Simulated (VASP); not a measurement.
# LuInCo4 (F-43m) in VASP: single point with PBEsol

Aim: the single point of LuInCo4 with PBEsol.

Program: VASP 6.6.1. These are calculated values, not measurements. Logs are shortened: lines on timing, memory, paths and dates and some standing lists are left out, and cuts for length are marked.

## Step 1: The cell of the first run

It takes space group F-43m (No. 216, cubic). Conventional cell: a = 6.885 Å, b = 6.885 Å, c = 6.885 Å, α = 90.00°, β = 90.00°, γ = 90.00°. Co (site symmetry 3m) has 6 Co at 2.43 to 2.44 Å and 3 In at 2.85 Å and 3 Lu at 2.85 Å within 3.2 Å. In (site symmetry -43m) has 12 Co at 2.85 Å and 4 Lu at 2.98 Å within 3.8 Å. Within 3.8 Å of Lu (site symmetry -43m) lie 12 Co at 2.85 Å and 4 In at 2.98 Å.

## Step 2: Single point, PBEsol, collinear spin

Contents of INCAR:

```
SYSTEM = LuInCo4
PREC = Accurate ; ENCUT = 520
EDIFF = 1E-6 ; ISMEAR = 0
SIGMA = 0.1 ; LREAL = .False.
LASPH = .True. ; NELM = 150
ALGO = Normal ; ISIF = 2
LWAVE = .False. ; LCHARG = .False.
ISPIN = 2 ; MAGMOM = 1.41 1.41 1.41 1.41 0 -0.15
LORBIT = 11 ; LMAXMIX = 4
GGA = PS ; NBANDS = 50
```

Contents of KPOINTS:

```
regular mesh
0
Gamma
  6 6 6
  0 0 0
```

Contents of POSCAR:

```
LuInCo4
1.0
    0.0000000000      3.4426065676      3.4426065676
    3.4426065676      0.0000000000      3.4426065676
    3.4426065676      3.4426065676      0.0000000000
Co In Lu
4 1 1
Direct
    0.1244694912      0.6251768363      0.6251768363
    0.6251768363      0.1244694912      0.6251768363
    0.6251768363      0.6251768363      0.1244694912
    0.6251768363      0.6251768363      0.6251768363
    0.0000000000      0.0000000000      0.0000000000
    0.2500000000      0.2500000000      0.2500000000
```

Potentials or basis: VASP PAW PBE potentials, release 64 (Co, In_d, Lu).

Launch:

```sh
$ cat potpaw_PBE.64/Co/POTCAR potpaw_PBE.64/In_d/POTCAR potpaw_PBE.64/Lu/POTCAR > POTCAR
$ mpirun -np 1 vasp_std > vasp.out
```

OUTCAR:

```text
SYSTEM = LuInCo4
   PREC = Accurate
   ENCUT = 520
   EDIFF = 1E-6
   ISMEAR = 0
   LREAL = .False.
   LASPH = .True.
   NELM = 150
   ISIF = 2
   ISPIN = 2
   LORBIT = 11
   GGA = PS

 ion  position               nearest neighbor table
   1  0.124  0.625  0.625-   2 2.43   3 2.43   4 2.43   4 2.44   3 2.44   2 2.44   5 2.85   5 2.85
                             5 2.85   6 2.85   6 2.85   6 2.85
   2  0.625  0.124  0.625-   1 2.43   3 2.43   4 2.43   3 2.44   4 2.44   1 2.44   5 2.85   5 2.85
                             5 2.85   6 2.85   6 2.85   6 2.85
   3  0.625  0.625  0.124-   1 2.43   2 2.43   4 2.43   4 2.44   2 2.44   1 2.44   5 2.85   5 2.85
                             5 2.85   6 2.85   6 2.85   6 2.85
   4  0.625  0.625  0.625-   1 2.43   2 2.43   3 2.43   3 2.44   2 2.44   1 2.44   5 2.85   5 2.85
                             5 2.85   6 2.85   6 2.85   6 2.85
   5  0.000  0.000  0.000-   1 2.85   2 2.85   3 2.85   4 2.85   4 2.85   4 2.85   1 2.85   2 2.85
                             2 2.85   1 2.85   3 2.85   3 2.85   6 2.98   6 2.98   6 2.98   6 2.98
   6  0.250  0.250  0.250-   1 2.85   2 2.85   1 2.85   3 2.85   2 2.85   3 2.85   4 2.85   4 2.85
                             4 2.85   1 2.85   2 2.85   3 2.85   5 2.98   5 2.98   5 2.98   5 2.98

  LATTYP: Found a face centered cubic cell.
 ALAT       =     6.8852131352

  Lattice vectors:

 A1 = (   0.0000000000,   3.4426065676,   3.4426065676)
 A2 = (   3.4426065676,   0.0000000000,   3.4426065676)
 A3 = (   3.4426065676,   3.4426065676,   0.0000000000)

Analysis of symmetry for initial positions (statically):
=====================================================================
 Subroutine PRICEL returns:
 Original cell was already a primitive cell.

 Routine SETGRP: Setting up the symmetry group for a
 face centered cubic supercell.

 Subroutine GETGRP returns: Found 24 space group operations
 (whereof 24 operations were pure point group operations)
 out of a pool of 48 trial point group operations.

The static configuration has the point symmetry T_d .

Analysis of symmetry for dynamics (positions and initial velocities):
=====================================================================
 Subroutine PRICEL returns:
 Original cell was already a primitive cell.

 Routine SETGRP: Setting up the symmetry group for a
 face centered cubic supercell.

 Subroutine GETGRP returns: Found 24 space group operations
 (whereof 24 operations were pure point group operations)
 out of a pool of 48 trial point group operations.

[... 152 lines left out ...]

 Free energy of the ion-electron system (eV)
  ---------------------------------------------------
  ext. energy  EPLUGINS =         0.00000000
  ---------------------------------------------------
  free energy    TOTEN  =       -40.02233315 eV

  energy without entropy =      -39.97761615  energy(sigma->0) =      -39.99997465

 E-fermi :   8.8265     XC(G=0): -13.0980

 val. band max:        8.8259391556   @ k =   0.3333   0.0000   0.0000
 cond. band min:       8.8331882814   @ k =   0.3333   0.0000   0.0000
 fundamental gap:      0.0072491258
 Fermi energy:         8.8265303208

 spin component 1

 k-point     1 :       0.0000    0.0000    0.0000
  band No.  band energies     occupation
      1     -46.3892      1.00000
      2     -17.1620      1.00000
      3     -17.1620      1.00000
      4     -17.1620      1.00000
      5      -5.5221      1.00000
      6      -5.5221      1.00000
[... 821 lines left out ...]
     48      16.2573      0.00000
     49      17.3395      0.00000
 Fermi energy:         8.8265303208

 spin component 2

 k-point     1 :       0.0000    0.0000    0.0000
  band No.  band energies     occupation
      1     -46.4400      1.00000
      2     -17.2423      1.00000
      3     -17.2423      1.00000
      4     -17.2423      1.00000
      5      -5.5326      1.00000
      6      -5.5326      1.00000
[... 821 lines left out ...]
     48      16.3377      0.00000
     49      17.5221      0.00000
 [bands above 49 left out]

------------------------ aborting loop because EDIFF is reached ----------------------------------------

  FORCE on cell =-STRESS in cart. coord.  units (eV):
  Direction    XX          YY          ZZ          XY          YZ          ZX
  --------------------------------------------------------------------------------------
  -------------------------------------------------------------------------------------
  Total       -0.0408012     -0.0408012     -0.0408012      0.0000000      0.0000000     -0.0000000
  in kB       -0.8011094     -0.8011094     -0.8011094      0.0000000      0.0000000     -0.0000000
  external PRESSURE =      -0.8011094 kB  Pullay stress =       0.0000000 kB

 VOLUME and BASIS-vectors are now :
 -----------------------------------------------------------------------------
  energy-cutoff  :      520.00
  volume of cell :       81.60
      direct lattice vectors                 reciprocal lattice vectors
     0.000000000  3.442606568  3.442606568    -0.145238786  0.145238786  0.145238786
     3.442606568  0.000000000  3.442606568     0.145238786 -0.145238786  0.145238786
     3.442606568  3.442606568  0.000000000     0.145238786  0.145238786 -0.145238786

 POSITION                                       TOTAL-FORCE (eV/Angst)
 -----------------------------------------------------------------------------------
      4.30448      2.58074      2.58074         0.027447     -0.027447     -0.027447
      2.58074      4.30448      2.58074        -0.027447      0.027447     -0.027447
      2.58074      2.58074      4.30448        -0.027447     -0.027447      0.027447
      4.30448      4.30448      4.30448         0.027447      0.027447      0.027447
      0.00000      0.00000      0.00000        -0.000000     -0.000000     -0.000000
      1.72130      1.72130      1.72130        -0.000000     -0.000000     -0.000000
 -----------------------------------------------------------------------------------
    total drift:                                0.000000      0.000000      0.000001

  FREE ENERGIE OF THE ION-ELECTRON SYSTEM (eV)
  ---------------------------------------------------
  free  energy   TOTEN  =       -40.0223331524 eV

  energy  without entropy=      -39.9776161492  energy(sigma->0) =      -39.99997465

 total charge

# of ion       s       p       d       f       tot
--------------------------------------------------
    1        0.500   0.487   7.320   0.000   8.306
    2        0.500   0.487   7.320   0.000   8.306
    3        0.500   0.487   7.320   0.000   8.306
    4        0.500   0.487   7.320   0.000   8.306
    5        0.848   0.851   9.899   0.000  11.599
    6        2.297   6.124   1.082  14.003  23.506
--------------------------------------------------
tot          5.146   8.922  40.259  14.003  68.330

 magnetization (x)

# of ion       s       p       d       f       tot
--------------------------------------------------
    1       -0.002  -0.016   1.151   0.000   1.132
    2       -0.002  -0.016   1.151   0.000   1.132
    3       -0.002  -0.016   1.151   0.000   1.132
    4       -0.002  -0.016   1.151   0.000   1.132
    5        0.018  -0.050  -0.010   0.000  -0.043
    6       -0.015  -0.020  -0.133   0.002  -0.166
--------------------------------------------------
tot         -0.007  -0.134   4.460   0.002   4.321
```

Run time: 6.2 min. Hardware: 1 thread of Intel Xeon Platinum 8259CL at 2.50GHz (Skylake/Cascade Lake), shared host; peak memory 0.32 GiB.

Results:

```
Free energy                                           : -40.0223 eV
Pressure                                              : -0.1 GPa
Largest force                                         : 0.048 eV/Å
Net moment                                            : 4.19 μB per cell
Site moments                                          : Co +1.13; In -0.04; Lu -0.17 μB
Valence electrons inside the program's atomic spheres : Co 8.31; In 11.60; Lu 23.51
```

Forces on the atoms (eV/Å):
```
Co   0.027 -0.027 -0.027
Co  -0.027  0.027 -0.027
Co  -0.027 -0.027  0.027
Co   0.027  0.027  0.027
In   0.000  0.000  0.000
Lu   0.000  0.000  0.000
```

Levels at points of the mesh, in eV from the Fermi level:
Spin up:
```tsv
k point	band 36	band 37	band 38	band 39	band 40	band 41	band 42	band 43
(0.00, 0.00, 0.00)	-0.42	-0.42	0.02	0.02	0.02	0.37	1.19	1.19
(0.50, 0.00, 0.00)	-1.10	-1.10	0.02	0.47	0.51	0.51	2.46	2.67
(0.50, 0.50, 0.00)	-1.13	-1.10	-1.10	-0.85	0.81	0.94	0.94	3.37
```
Spin down:
```
           k point  band 31  band 32  band 33  band 34  band 35  band 36  band 37  band 38  band 39  band 40
(0.00, 0.00, 0.00)    -0.02     0.04     0.04     0.04     0.18     0.18     0.18     0.46     1.21     1.21
(0.50, 0.00, 0.00)    -1.24    -1.24    -0.07    -0.07    -0.01     0.24     0.24     0.89     1.14     1.14
(0.50, 0.50, 0.00)    -1.21    -0.99    -0.81    -0.81     0.03     0.03     0.12     0.14     0.24     1.37
```

Caveat: the PAW data sets were made with another functional, which shifts forces and pressure a little; spin-orbit coupling is left out, which moves the levels of the heavy elements.
